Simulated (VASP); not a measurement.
# Li5Mg (P-62m) in VASP: notebook, part 2 of 3

VASP 6.6.1. Earlier steps stand in the parts before.

**3. Single point, LDA**

INCAR

```
ALGO     = Normal         # electronic algorithm
EDIFF    = 1E-7           # SCF threshold, eV
ENCUT    = 520            # plane-wave cutoff, eV
GGA      = CA             # functional
ISIF     = 2              # what is computed and relaxed
ISMEAR   = 1              # smearing method
LASPH    = True           # aspherical terms in the spheres
LCHARG   = False          # write CHGCAR
LREAL    = False          # projectors in reciprocal space
LWAVE    = False          # write WAVECAR
NBANDS   = 18             # bands
NELM     = 80             # most SCF steps
PREC     = Accurate       # precision mode
SIGMA    = 0.1            # smearing width, eV
```

KPOINTS

```
k-points
0
Gamma
  5 5 4
```

POSCAR

```
Li5Mg
1.0
    5.2741300000      0.0000000000      0.0000000000
   -2.6370600000      4.5675300000      0.0000000000
    0.0000000000      0.0000000000      5.0532000000
Li Mg
5 1
Direct
    0.3322500000      0.0000000000      0.0000000000
    0.6666666667      0.3333333333      0.5000000000
    0.6677500000      0.6677500000      0.0000000000
    0.3333333333      0.6666666667      0.5000000000
    0.0000000000      0.3322500000      0.0000000000
    0.0000000000      0.0000000000      0.5000000000
```

Potentials or basis: VASP PAW LDA potentials, release 64 (Li_sv, Mg).

Command:

```console
cat potpaw_LDA.64/Li_sv/POTCAR potpaw_LDA.64/Mg/POTCAR > POTCAR
mpirun -np 1 vasp_std > vasp.out
```

OUTCAR:

```text
EDIFF = 1E-7
   ENCUT = 520
   GGA = CA
   ISIF = 2
   ISMEAR = 1
   LASPH = True
   LREAL = False
   NELM = 80
   PREC = Accurate

 ion  position               nearest neighbor table
   1  0.332  0.000  0.000-   6 3.07   6 3.07
   2  0.667  0.333  0.500-   6 3.05   6 3.05   6 3.05
   3  0.668  0.668  0.000-   6 3.07   6 3.07
   4  0.333  0.667  0.500-   6 3.05   6 3.05   6 3.05
   5  0.000  0.332  0.000-   6 3.07   6 3.07
   6  0.000  0.000  0.500-   2 3.05   4 3.05   4 3.05   2 3.05   2 3.05   4 3.05   5 3.07   5 3.07
                             1 3.07   1 3.07   3 3.07   3 3.07

  LATTYP: Found a hexagonal cell.
 ALAT       =     5.2741300000
 C/A-ratio  =     0.9581106268

  Lattice vectors:

 A1 = (   5.2741300000,   0.0000000000,   0.0000000000)
 A2 = (  -2.6370600000,   4.5675300000,   0.0000000000)
 A3 = (   0.0000000000,   0.0000000000,   5.0532000000)

Analysis of symmetry for initial positions (statically):
=====================================================================
 Subroutine PRICEL returns:
 Original cell was already a primitive cell.

 Routine SETGRP: Setting up the symmetry group for a
 hexagonal supercell.

 Subroutine GETGRP returns: Found 12 space group operations
 (whereof 12 operations were pure point group operations)
 out of a pool of 24 trial point group operations.

The static configuration has the point symmetry D_3h.

Analysis of symmetry for dynamics (positions and initial velocities):
=====================================================================
 Subroutine PRICEL returns:
 Original cell was already a primitive cell.

 Routine SETGRP: Setting up the symmetry group for a
 hexagonal supercell.

 Subroutine GETGRP returns: Found 12 space group operations
 (whereof 12 operations were pure point group operations)
 out of a pool of 24 trial point group operations.

The dynamic configuration has the point symmetry D_3h.

 Subroutine INISYM returns: Found 12 space group operations
 (whereof 12 operations are pure point group operations),
 and found     1 'primitive' translations

----------------------------------------------------------------------------------------

                                     Primitive cell

  volume of cell :     121.7303

  direct lattice vectors                    reciprocal lattice vectors
     5.274130000  0.000000000  0.000000000     0.189604731  0.109468148  0.000000000
    -2.637060000  4.567530000  0.000000000     0.000000000  0.218936712  0.000000000
     0.000000000  0.000000000  5.053200000     0.000000000  0.000000000  0.197894404

  length of vectors
     5.274130000  5.274127013  5.053200000     0.218936588  0.218936712  0.197894404

  position of ions in fractional coordinates (direct lattice)
     0.332250000  0.000000000  0.000000000
     0.666666667  0.333333333  0.500000000
     0.667750000  0.667750000  0.000000000
     0.333333333  0.666666667  0.500000000
     0.000000000  0.332250000  0.000000000
     0.000000000  0.000000000  0.500000000

  ion indices of the primitive-cell ions
   primitive index   ion index
[... 41 lines left out ...]
  0.200000 -0.000000  0.250000     12.000000
  0.400000 -0.000000  0.250000     12.000000
  0.200000  0.200000  0.250000     12.000000
  0.400000  0.200000  0.250000     12.000000
  0.000000  0.000000  0.500000      1.000000
  0.200000 -0.000000  0.500000      6.000000
  0.400000 -0.000000  0.500000      6.000000
  0.200000  0.200000  0.500000      6.000000
  0.400000  0.200000  0.500000      6.000000
   k-points           NKPTS =     15   k-points in BZ     NKDIM =     15   number of bands    NBANDS=     18
   number of dos      NEDOS =    301   number of ions     NIONS =      6
   total plane-waves  NPLWV =  64000
   dimension x,y,z NGX =    40 NGY =   40 NGZ =   40
   dimension x,y,z NGXF=    80 NGYF=   80 NGZF=   80
   ions per type =               5   1
   NGX,Y,Z   is equivalent  to a cutoff of  12.61, 12.61, 13.16 a.u.
   NGXF,Y,Z  is equivalent  to a cutoff of  25.22, 25.22, 26.32 a.u.
 SYSTEM =  unknown system
   PREC   = accura    normal or accurate (medium, high low for compatibility)
   ISTART =      0    job   : 0-new  1-cont  2-samecut
   ICHARG =      2    charge: 1-file 2-atom 10-const
   ISPIN  =      1    spin polarized calculation?
   LNONCOLLINEAR =      F non collinear calculations
   LSORBIT =      F    spin-orbit coupling
   LASPH  =      T    aspherical Exc in radial PAW
   ENCUT  =  520.0 eV  38.22 Ry    6.18 a.u.   9.81  9.81  9.40*2*pi/ulx,y,z
   NELM   =     80;   NELMIN=  2; NELMDL= -5     # of ELM steps
   EDIFF  = 0.1E-06   stopping-criterion for ELM
   LREAL  =      F    real-space projection
   EDIFFG = 0.1E-05   stopping-criterion for IOM
   NSW    =      0    number of steps for IOM
   IBRION =     -1    ionic relax: 0-MD 1-quasi-New 2-CG
   NFREE  =      0    steps in history (QN), initial steepest desc. (CG)
   ISIF   =      2    stress and relaxation
   ISYM   =      2    0-nonsym 1-usesym 2-fastsym
   POTIM  = 0.5000    time-step for ionic-motion
   TEBEG  =    0.0;   TEEND  =   0.0 temperature during run
   PSTRESS=    0.0 pullay stress
   NELECT =      17.0000    total number of electrons
   NUPDOWN=      -1.0000    fix difference up-down
   EMIN   =  10.00;   EMAX   =-10.00  energy-range for DOS
   EFERMI =   0.00;   METHOD = LEGACY
   ISMEAR =     1;   SIGMA  =   0.10  broadening in eV -4-tet -1-fermi 0-gaus
   EFERMI_NEDOS =   21; number of points for ismear=-14 and -15
   IALGO  =     38    algorithm
   IMIX   =      4    mixing-type and parameters
     AMIX     =   0.40;   BMIX     =  1.00
     AMIX_MAG =   1.60;   BMIX_MAG =  1.00
  volume/ion in A,a.u.               =      20.29       136.91
  Fermi-wavevector in a.u.,A,eV,Ry     =   0.849360  1.605057  9.815401  0.721412
  Thomas-Fermi vector in A             =   1.965168
   LORBIT       =      0    0 simple, 1 ext, 2 COOP (PROOUT), +10 PAW based schemes
   GGA     = CA    functional components
   LHFCALC =     F    Hartree Fock is set to
   AEXX    =    0.0000 exact exchange contribution
   IVDW    =     0    specifies the selected vdW correction
   LEPSILON=     F    determine dielectric tensor
   LRPA    =     F    only Hartree local field effects (RPA)
 non-spin polarized calculation
 Methfessel and Paxton  Order N= 1 SIGMA  =   0.10
  energy-cutoff  :      520.00
  volume of cell :      121.73
 maximum number of plane-waves:      3284
 NGX is ok and might be reduce to    40
   NGX = 19   NGY = 19   NGZ = 19

 number of electron      17.0000020 magnetization

 Free energy of the ion-electron system (eV)
  ---------------------------------------------------
  ext. energy  EPLUGINS =         0.00000000
  ---------------------------------------------------
  free energy    TOTEN  =       -12.20352656 eV

  energy without entropy =      -12.19976173  energy(sigma->0) =      -12.20227162

 E-fermi :   0.8998     XC(G=0):  -7.4954

 val. band max:        0.8898501144   @ k =   0.4000  -0.0000   0.2500
 cond. band min:       0.9591298977   @ k =   0.2000   0.2000   0.5000
 fundamental gap:      0.0692797832
 Fermi energy:         0.8998232877

 k-point     1 :       0.0000    0.0000    0.0000
  band No.  band energies     occupation
      1     -44.6396      2.00000
      2     -44.6231      2.00000
      3     -44.6231      2.00000
      4     -44.5404      2.00000
      5     -44.5303      2.00000
      6      -3.3766      2.00000
[... 292 lines left out ...]
      5     -44.5346      2.00000
      6      -1.5142      2.00000
[... 10 lines left out ...]
     17       7.3215      0.00000
     18       9.2341      0.00000

------------------------ aborting loop because EDIFF is reached ----------------------------------------

  FORCE on cell =-STRESS in cart. coord.  units (eV):
  Direction    XX          YY          ZZ          XY          YZ          ZX
  --------------------------------------------------------------------------------------
  -------------------------------------------------------------------------------------
  Total       -0.9442637     -0.9442635     -0.9731254     -0.0000010     -0.0000000      0.0000000
  in kB      -12.4281120    -12.4281090    -12.8079811     -0.0000136     -0.0000000      0.0000000
  external PRESSURE =     -12.5547340 kB  Pullay stress =       0.0000000 kB

 VOLUME and BASIS-vectors are now :
 -----------------------------------------------------------------------------
  energy-cutoff  :      520.00
  volume of cell :      121.73
      direct lattice vectors                 reciprocal lattice vectors
     5.274130000  0.000000000  0.000000000     0.189604731  0.109468148  0.000000000
    -2.637060000  4.567530000  0.000000000     0.000000000  0.218936712  0.000000000
     0.000000000  0.000000000  5.053200000     0.000000000  0.000000000  0.197894404

 POSITION                                       TOTAL-FORCE (eV/Angst)
 -----------------------------------------------------------------------------------
      1.75233      0.00000      0.00000        -0.040330      0.000000      0.000000
      2.63707      1.52251      2.52660        -0.000000     -0.000000      0.000000
      1.76090      3.04997      0.00000         0.020165      0.034927     -0.000000
      0.00000      3.04502      2.52660        -0.000000      0.000000      0.000000
     -0.87616      1.51756      0.00000         0.020165     -0.034927      0.000000
      0.00000      0.00000      2.52660        -0.000000      0.000000      0.000000
 -----------------------------------------------------------------------------------
    total drift:                               -0.000001      0.000001     -0.000000

  FREE ENERGIE OF THE ION-ELECTRON SYSTEM (eV)
  ---------------------------------------------------
  free  energy   TOTEN  =       -12.2035265599 eV

  energy  without entropy=      -12.1997617298  energy(sigma->0) =      -12.20227162
```

It took 17 s on 1 thread of Intel Xeon 6975P-C (Granite Rapids), shared host; peak memory 0.19 GiB.

Results:

- Free energy: -12.2035 eV
- Largest force: 0.040 eV/Å
- Band gap on the k mesh: none (metal or under the smearing width)

Forces on the atoms (eV/Å):
```
Li  -0.040  0.000  0.000
Li   0.000  0.000  0.000
Li   0.020  0.035  0.000
Li   0.000  0.000  0.000
Li   0.020 -0.035  0.000
Mg   0.000  0.000  0.000
```

Levels at points of the mesh, in eV from the Fermi level:
| k point | band 4 | band 5 | band 6 | band 7 | band 8 | band 9 | band 10 | band 11 | band 12 | band 13 |
| --- | --- | --- | --- | --- | --- | --- | --- | --- | --- | --- |
| (0.00, 0.00, 0.00) | -45.44 | -45.43 | -4.28 | -0.33 | 1.09 | 1.09 | 1.38 | 1.90 | 1.90 | 2.27 |
| (0.00, 0.00, 0.50) | -45.44 | -45.43 | -3.52 | -2.56 | 1.79 | 1.79 | 1.99 | 2.24 | 2.38 | 2.38 |

Caveat: the cutoff is under 1.25 times the usual one of these potentials, so pressure, stress and relaxed cells hold a basis-set (Pulay) error.

(Continued in part 3 of 3.)
